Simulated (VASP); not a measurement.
Here is a VASP 6.6.1 calculation.

INCAR

```
ALGO = Fast
EDIFF = 1E-6
ENCUT = 520
GGA = PE
ISIF = 2
ISMEAR = -1
LASPH = T
LCHARG = T
LELF = T
LREAL = Auto
LVHAR = T
LWAVE = F
NBANDS = 98
NELM = 100
PREC = Accurate
SIGMA = 0.1
```

Contents of KPOINTS:

```
k-points
0
Gamma
  3 2 3
```

The input POSCAR:

```
InAu4
1.0
    5.8804170000      0.0000000000      0.0000000000
    0.0000000000      9.5185740000      0.0000000000
    0.0000000000      0.0000000000      5.1824680000
Au In
12 3
Direct
   -0.0002782116      0.2579252943      0.6557041934
    0.4995803869      0.0000153384      0.3436273991
    0.2524535250     -0.0002238781      0.8416777489
    0.7464144124      0.0000631397      0.8425395005
    0.7551573298      0.2579558661      0.1664843854
    0.2437980164      0.2573493677      0.1659286656
   -0.0003001488      0.7417955673      0.6564121573
    0.4990987884      0.4998403122      0.3290214238
    0.2414354288      0.4999234129      0.8346718205
    0.7578840072      0.4998206664      0.8340587921
    0.7558089843      0.7418259290      0.1669663952
    0.2447343445      0.7423133969      0.1666445408
   -0.0007916105     -0.0002332282      0.3401946717
    0.4994591370      0.2546964493      0.6651871271
    0.4999038334      0.7451909288      0.6656384564
```

Potentials or basis: VASP PAW PBE potentials, release 64 (Au, In_d).

Command:

```bash
$ cat potpaw_PBE.64/Au/POTCAR potpaw_PBE.64/In_d/POTCAR > POTCAR
$ mpirun -np 1 vasp_std > vasp.out
```

Task: Predict the band gap on the k mesh.

Result: None (metal or under the smearing width).

Task: Estimate the pressure.

Result: 0.9 GPa.

Task: Estimate the largest force.

Result: 0.033 eV/Å.

Stress tensor (GPa, compression positive):
```
1.51 0.00 0.00
0.00 1.09 0.00
0.00 0.00 0.02
```

Caveat: the k mesh is coarse (spacing up to 0.40 Å⁻¹), so the values aren't converged. The run has no spin-orbit coupling, so splittings on Au are missing.

The PBE single point behind this (15 atoms in its input) needed 5.3 min of wall time on one MPI rank of Intel Xeon 6975P-C (Granite Rapids). The host was shared with other jobs.
